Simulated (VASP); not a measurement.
# Cs in VASP: single point with r2SCAN

Aim: the single point of Cs with r2SCAN.

Everything below comes from runs of VASP 6.6.1. Logs are shortened: lines on timing, memory, paths and dates and some standing lists are left out, and cuts for length are marked.

**1. The cell of the first run**

The cell holds a slab with vacuum, 9 atoms: a = 4.571 Å, b = 10.222 Å, c = 31.594 Å, α = 90.00°, β = 90.00°, γ = 132.13°.

**2. Single point, r2SCAN**

Contents of POSCAR:

```
Cs
1.0
    4.5714453404      0.0000000000      0.0000000000
   -6.8571680106      7.5808844718      0.0000000000
    0.0000000000      0.0000000000     31.5941667416
Cs
9
Direct
    0.5024365866      0.6682910577      0.8555795295
    0.2680643703      0.1787095801      0.7513468428
    1.0349406659      0.6899604439      0.6619029303
    0.8181818182      0.2121212121      0.5616971750
    0.6363636364      0.7575757576      0.5000000000
    0.4545454547      0.3030303031      0.4383028250
    0.2377866070      0.8251910712      0.3380970697
    0.0046629026      0.3364419350      0.2486531572
    0.7702906863      0.8468604574      0.1444204705
```

Contents of INCAR.step1:

```
SYSTEM = Cs
  ALGO = Normal
  EDIFF = 1E-4
  ENCUT = 520
  GGA = PE
  ISMEAR = -1
  KPAR = 4
  LASPH = .TRUE.
  LCHARG = .FALSE.
  LREAL = .FALSE.
  LWAVE = .TRUE.
  NBANDS = 50
  NELM = 100
  PREC = Accurate
  SIGMA = 0.05
```

Contents of INCAR.step2:

```
SYSTEM = Cs
  ALGO = Normal
  EDIFF = 1E-6
  ENCUT = 520
  ISIF = 2
  ISMEAR = -1
  ISTART = 1
  KPAR = 4
  LASPH = .TRUE.
  LCHARG = .TRUE.
  LMIXTAU = .TRUE.
  LREAL = .FALSE.
  LVHAR = .TRUE.
  LWAVE = .FALSE.
  METAGGA = R2SCAN
  NBANDS = 50
  NELM = 100
  PREC = Accurate
  SIGMA = 0.05
```

Contents of KPOINTS:

```
k-points
0
G
  10 10 1
  0 0 0
```

Potentials or basis: VASP PAW PBE potentials, release 64 (Cs_sv).

Command:

```
cat potpaw_PBE.64/Cs_sv/POTCAR > POTCAR
cp INCAR.step1 INCAR
mpirun -np 4 vasp_std > vasp.out
cp INCAR.step2 INCAR
mpirun -np 4 vasp_std > vasp.out
```

OUTCAR:

```text
SYSTEM = Cs
   EDIFF = 1E-6
   ENCUT = 520
   ISIF = 2
   ISMEAR = -1
   ISTART = 1
   LASPH = .TRUE.
   LREAL = .FALSE.
   METAGGA = R2SCAN
   NELM = 100
   PREC = Accurate

 ion  position               nearest neighbor table
   1  0.502  0.668  0.856-
   2  0.268  0.179  0.751-
   3  0.035  0.690  0.662-
   4  0.818  0.212  0.562-
   5  0.636  0.758  0.500-
   6  0.455  0.303  0.438-
   7  0.238  0.825  0.338-
   8  0.005  0.336  0.249-
   9  0.770  0.847  0.144-

  LATTYP: Found a base centered orthorhombic cell.
 ALAT       =     4.5714453404
 B/A-ratio  =     3.3166247903
 C/A-ratio  =     6.9111986230

  Lattice vectors:

 A1 = (   2.2857226702,  -7.5808844718,   0.0000000000)
 A2 = (   2.2857226702,   7.5808844718,   0.0000000000)
 A3 = (   0.0000000000,   0.0000000000,  31.5941667416)

Analysis of symmetry for initial positions (statically):
=====================================================================
 Subroutine PRICEL returns:
 Original cell was already a primitive cell.

 Routine SETGRP: Setting up the symmetry group for a
 base centered orthorhombic supercell.

 Subroutine GETGRP returns: Found  4 space group operations
 (whereof  2 operations were pure point group operations)
 out of a pool of  8 trial point group operations.

The static configuration has the point symmetry C_1h.
 The point group associated with its full space group is C_2h.

Analysis of symmetry for dynamics (positions and initial velocities):
=====================================================================
 Subroutine PRICEL returns:
 Original cell was already a primitive cell.

 Routine SETGRP: Setting up the symmetry group for a
 base centered orthorhombic supercell.

 Subroutine GETGRP returns: Found  4 space group operations
 (whereof  2 operations were pure point group operations)
 out of a pool of  8 trial point group operations.

The dynamic configuration has the point symmetry C_1h.
 The point group associated with its full space group is C_2h.

 Subroutine INISYM returns: Found  4 space group operations
 (whereof  2 operations are pure point group operations),
 and found     1 'primitive' translations

----------------------------------------------------------------------------------------

                                     Primitive cell

  volume of cell :    1094.9148

  direct lattice vectors                    reciprocal lattice vectors
     4.571445340  0.000000000  0.000000000     0.218749198  0.197866094  0.000000000
    -6.857168011  7.580884472  0.000000000     0.000000000  0.131910729  0.000000000
     0.000000000  0.000000000 31.594166742     0.000000000  0.000000000  0.031651412

  length of vectors
     4.571445340 10.222062537 31.594166742     0.294961358  0.131910729  0.031651412

  position of ions in fractional coordinates (direct lattice)
     0.502436587  0.668291058  0.855579529
     0.268064370  0.178709580  0.751346843
     0.034940666  0.689960444  0.661902930
     0.818181818  0.212121212  0.561697175
     0.636363636  0.757575758  0.500000000
     0.454545455  0.303030303  0.438302825
     0.237786607  0.825191071  0.338097070
     0.004662903  0.336441935  0.248653157
     0.770290686  0.846860457  0.144420471

  ion indices of the primitive-cell ions
   primitive index   ion index
                 1           1
                 2           2
                 3           3
                 4           4
                 5           5
                 6           6
                 7           7
                 8           8
                 9           9

----------------------------------------------------------------------------------------

 KPOINTS: k-points

Automatic generation of k-mesh.
 Grid dimensions read from file:
 generate k-points for:   10   10    1

 Generating k-lattice:

  Cartesian coordinates                     Fractional coordinates (reciprocal lattice)
     0.021874920  0.019786609  0.000000000     0.100000000  0.000000000  0.000000000
     0.000000000  0.013191073  0.000000000     0.000000000  0.100000000  0.000000000
     0.000000000  0.000000000  0.031651412     0.000000000  0.000000000  1.000000000

  Length of vectors
     0.029496136  0.013191073  0.031651412

  Shift w.r.t. Gamma in fractional coordinates (k-lattice)
     0.000000000  0.000000000  0.000000000

 Subroutine IBZKPT returns following result:
 ===========================================

 Found     31 irreducible k-points:

 Following reciprocal coordinates:
            Coordinates               Weight
  0.000000  0.000000  0.000000      1.000000
  0.100000  0.000000  0.000000      4.000000
  0.200000  0.000000  0.000000      4.000000
  0.300000  0.000000  0.000000      4.000000
  0.400000 -0.000000  0.000000      4.000000
  0.500000  0.000000  0.000000      2.000000
[... 16 lines left out ...]
  0.000000  0.300000  0.000000      2.000000
  0.100000  0.300000  0.000000      4.000000
 [... further k-points ...]
   k-points           NKPTS =     31   k-points in BZ     NKDIM =     31   number of bands    NBANDS=     50
   number of dos      NEDOS =    301   number of ions     NIONS =      9
   total plane-waves  NPLWV = 691200
   dimension x,y,z NGX =    36 NGY =   80 NGZ =  240
   dimension x,y,z NGXF=    72 NGYF=  160 NGZF=  480
   ions per type =               9
   NGX,Y,Z   is equivalent  to a cutoff of  13.09, 13.01, 12.63 a.u.
   NGXF,Y,Z  is equivalent  to a cutoff of  26.18, 26.02, 25.26 a.u.
 SYSTEM =  Cs
   PREC   = accura    normal or accurate (medium, high low for compatibility)
   ISTART =      1    job   : 0-new  1-cont  2-samecut
   ICHARG =      0    charge: 1-file 2-atom 10-const
   ISPIN  =      1    spin polarized calculation?
   LNONCOLLINEAR =      F non collinear calculations
   LSORBIT =      F    spin-orbit coupling
   LASPH  =      T    aspherical Exc in radial PAW
   ENCUT  =  520.0 eV  38.22 Ry    6.18 a.u.   8.50 19.01 58.74*2*pi/ulx,y,z
   NELM   =    100;   NELMIN=  2; NELMDL=  0     # of ELM steps
   EDIFF  = 0.1E-05   stopping-criterion for ELM
   LREAL  =      F    real-space projection
   EDIFFG = 0.1E-04   stopping-criterion for IOM
   NSW    =      0    number of steps for IOM
   IBRION =     -1    ionic relax: 0-MD 1-quasi-New 2-CG
   NFREE  =      0    steps in history (QN), initial steepest desc. (CG)
   ISIF   =      2    stress and relaxation
   ISYM   =      2    0-nonsym 1-usesym 2-fastsym
   POTIM  = 0.5000    time-step for ionic-motion
   TEBEG  =    0.0;   TEEND  =   0.0 temperature during run
   PSTRESS=    0.0 pullay stress
   NELECT =      81.0000    total number of electrons
   NUPDOWN=      -1.0000    fix difference up-down
   EMIN   =  10.00;   EMAX   =-10.00  energy-range for DOS
   EFERMI =   0.00;   METHOD = LEGACY
   ISMEAR =    -1;   SIGMA  =   0.05  broadening in eV -4-tet -1-fermi 0-gaus
   EFERMI_NEDOS =   21; number of points for ismear=-14 and -15
   IALGO  =     38    algorithm
   IMIX   =      4    mixing-type and parameters
     AMIX     =   0.40;   BMIX     =  1.00
     AMIX_MAG =   1.60;   BMIX_MAG =  1.00
  volume/ion in A,a.u.               =     121.66       820.98
  Fermi-wavevector in a.u.,A,eV,Ry     =   0.687242  1.298699  6.426054  0.472302
  Thomas-Fermi vector in A             =   1.767701
   LORBIT       =      0    0 simple, 1 ext, 2 COOP (PROOUT), +10 PAW based schemes
   METAGGA = R2SCAN    functional components
   LHFCALC =     F    Hartree Fock is set to
   AEXX    =    0.0000 exact exchange contribution
   IVDW    =     0    specifies the selected vdW correction
   LEPSILON=     F    determine dielectric tensor
   LRPA    =     F    only Hartree local field effects (RPA)
 non-spin polarized calculation
  energy-cutoff  :      520.00
  volume of cell :     1094.91
 maximum number of plane-waves:     29558
 NGX is ok and might be reduce to    36
   NGX = 17   NGY = 37   NGZ =117

 number of electron      81.0000002 magnetization

 Free energy of the ion-electron system (eV)
  ---------------------------------------------------
  ext. energy  EPLUGINS =         0.00000000
  ---------------------------------------------------
  free energy    TOTEN  =      -223.67197147 eV

  energy without entropy =     -223.57135465  energy(sigma->0) =     -223.62166306

 E-fermi :   0.4855     XC(G=0):  -5.2510

 val. band max:        0.4804465210   @ k =   0.4000   0.2000   0.0000
 cond. band min:       0.4876755568   @ k =   0.3000   0.0000   0.0000
 fundamental gap:      0.0072290358
 Fermi energy:         0.4854923626

 k-point     1 :       0.0000    0.0000    0.0000
  band No.  band energies     occupation
      1     -24.7273      2.00000
      2     -24.7272      2.00000
      3     -24.4840      2.00000
      4     -24.4840      2.00000
      5     -24.4024      2.00000
      6     -24.3707      2.00000
[... 42 lines left out ...]
     49       1.5151      0.00000
     50       1.6581      0.00000

 k-point     2 :       0.1000    0.0000    0.0000
  band No.  band energies     occupation
      1     -24.7251      2.00000
      2     -24.7251      2.00000
      3     -24.4818      2.00000
      4     -24.4818      2.00000
      5     -24.3978      2.00000
      6     -24.3692      2.00000
[... 42 lines left out ...]
     49       1.4713      0.00000
     50       1.6097      0.00000

 k-point     3 :       0.2000    0.0000    0.0000
  band No.  band energies     occupation
      1     -24.7196      2.00000
      2     -24.7196      2.00000
      3     -24.4763      2.00000
      4     -24.4763      2.00000
      5     -24.3864      2.00000
      6     -24.3651      2.00000
[... 42 lines left out ...]
     49       1.4443      0.00000
     50       1.6267      0.00000

 k-point     4 :       0.3000    0.0000    0.0000
  band No.  band energies     occupation
      1     -24.7128      2.00000
      2     -24.7128      2.00000
      3     -24.4694      2.00000
      4     -24.4694      2.00000
      5     -24.3744      2.00000
      6     -24.3604      2.00000
[... 999 lines left out ...]
 k-point    23 :       0.0000    0.3000    0.0000
  band No.  band energies     occupation
      1     -24.7272      2.00000
      2     -24.7272      2.00000
      3     -24.4839      2.00000
      4     -24.4839      2.00000
      5     -24.3971      2.00000
      6     -24.3713      2.00000
[... 42 lines left out ...]
     49       1.2564      0.00000
     50       1.4132      0.00000

 k-point    24 :       0.1000    0.3000    0.0000
  band No.  band energies     occupation
      1     -24.7251      2.00000
      2     -24.7251      2.00000
      3     -24.4817      2.00000
      4     -24.4817      2.00000
      5     -24.3913      2.00000
      6     -24.3700      2.00000
[... 42 lines left out ...]
     49       1.2537      0.00000
     50       1.4412      0.00000

 [... further k-points ...]

------------------------ aborting loop because EDIFF is reached ----------------------------------------

  FORCE on cell =-STRESS in cart. coord.  units (eV):
  Direction    XX          YY          ZZ          XY          YZ          ZX
  --------------------------------------------------------------------------------------
  -------------------------------------------------------------------------------------
  Total        6.2910740      2.9629974      1.4653535      0.0000000      0.2137849      0.0000000
  in kB        9.2056627      4.3357231      2.1442365      0.0000000      0.3128292      0.0000000
  external PRESSURE =       5.2285408 kB  Pullay stress =       0.0000000 kB

 VOLUME and BASIS-vectors are now :
 -----------------------------------------------------------------------------
  energy-cutoff  :      520.00
  volume of cell :     1094.91
      direct lattice vectors                 reciprocal lattice vectors
     4.571445340  0.000000000  0.000000000     0.218749198  0.197866094  0.000000000
    -6.857168011  7.580884472  0.000000000     0.000000000  0.131910729  0.000000000
     0.000000000  0.000000000 31.594166742     0.000000000  0.000000000  0.031651412

 POSITION                                       TOTAL-FORCE (eV/Angst)
 -----------------------------------------------------------------------------------
     -2.28572      5.06624     27.03132         0.000000      0.001033      0.006245
      0.00000      1.35478     23.73818         0.000000      0.000759      0.004043
     -4.57145      5.23051     20.91227         0.000000      0.000823      0.000427
      2.28572      1.60807     17.74635         0.000000      0.044027      0.441173
     -2.28572      5.74309     15.79708         0.000000      0.000000      0.000000
      0.00000      2.29724     13.84781        -0.000000     -0.044027     -0.441173
     -4.57145      6.25568     10.68190        -0.000000     -0.000823     -0.000427
     -2.28572      2.55053      7.85599        -0.000000     -0.000759     -0.004043
     -2.28572      6.41995      4.56284        -0.000000     -0.001033     -0.006245
 -----------------------------------------------------------------------------------
    total drift:                                0.000003     -0.000003     -0.000000

  FREE ENERGIE OF THE ION-ELECTRON SYSTEM (eV)
  ---------------------------------------------------
  free  energy   TOTEN  =      -223.6719714722 eV

  energy  without entropy=     -223.5713546541  energy(sigma->0) =     -223.62166306
```

Wall time 1.9 h (4 MPI ranks of AMD EPYC 7R13 (Zen 3), shared host); peak memory 2.2 GiB.

What came out:

* Free energy: -223.6720 eV
* Largest force: 0.443 eV/Å
* Band gap on the k mesh: zero (an odd number of electrons rules out a gap without spin polarisation)

Forces on the atoms (eV/Å):
```
Cs   0.000  0.001  0.006
Cs   0.000  0.001  0.004
Cs   0.000  0.001  0.000
Cs   0.000  0.044  0.441
Cs   0.000  0.000  0.000
Cs   0.000 -0.044 -0.441
Cs   0.000 -0.001  0.000
Cs   0.000 -0.001 -0.004
Cs   0.000 -0.001 -0.006
```

Caveat: there is no dipole correction, which matters where the two faces differ; the PAW data sets were made with another functional, which shifts forces and pressure a little; spin-orbit coupling is left out, which moves the levels of the heavy elements.
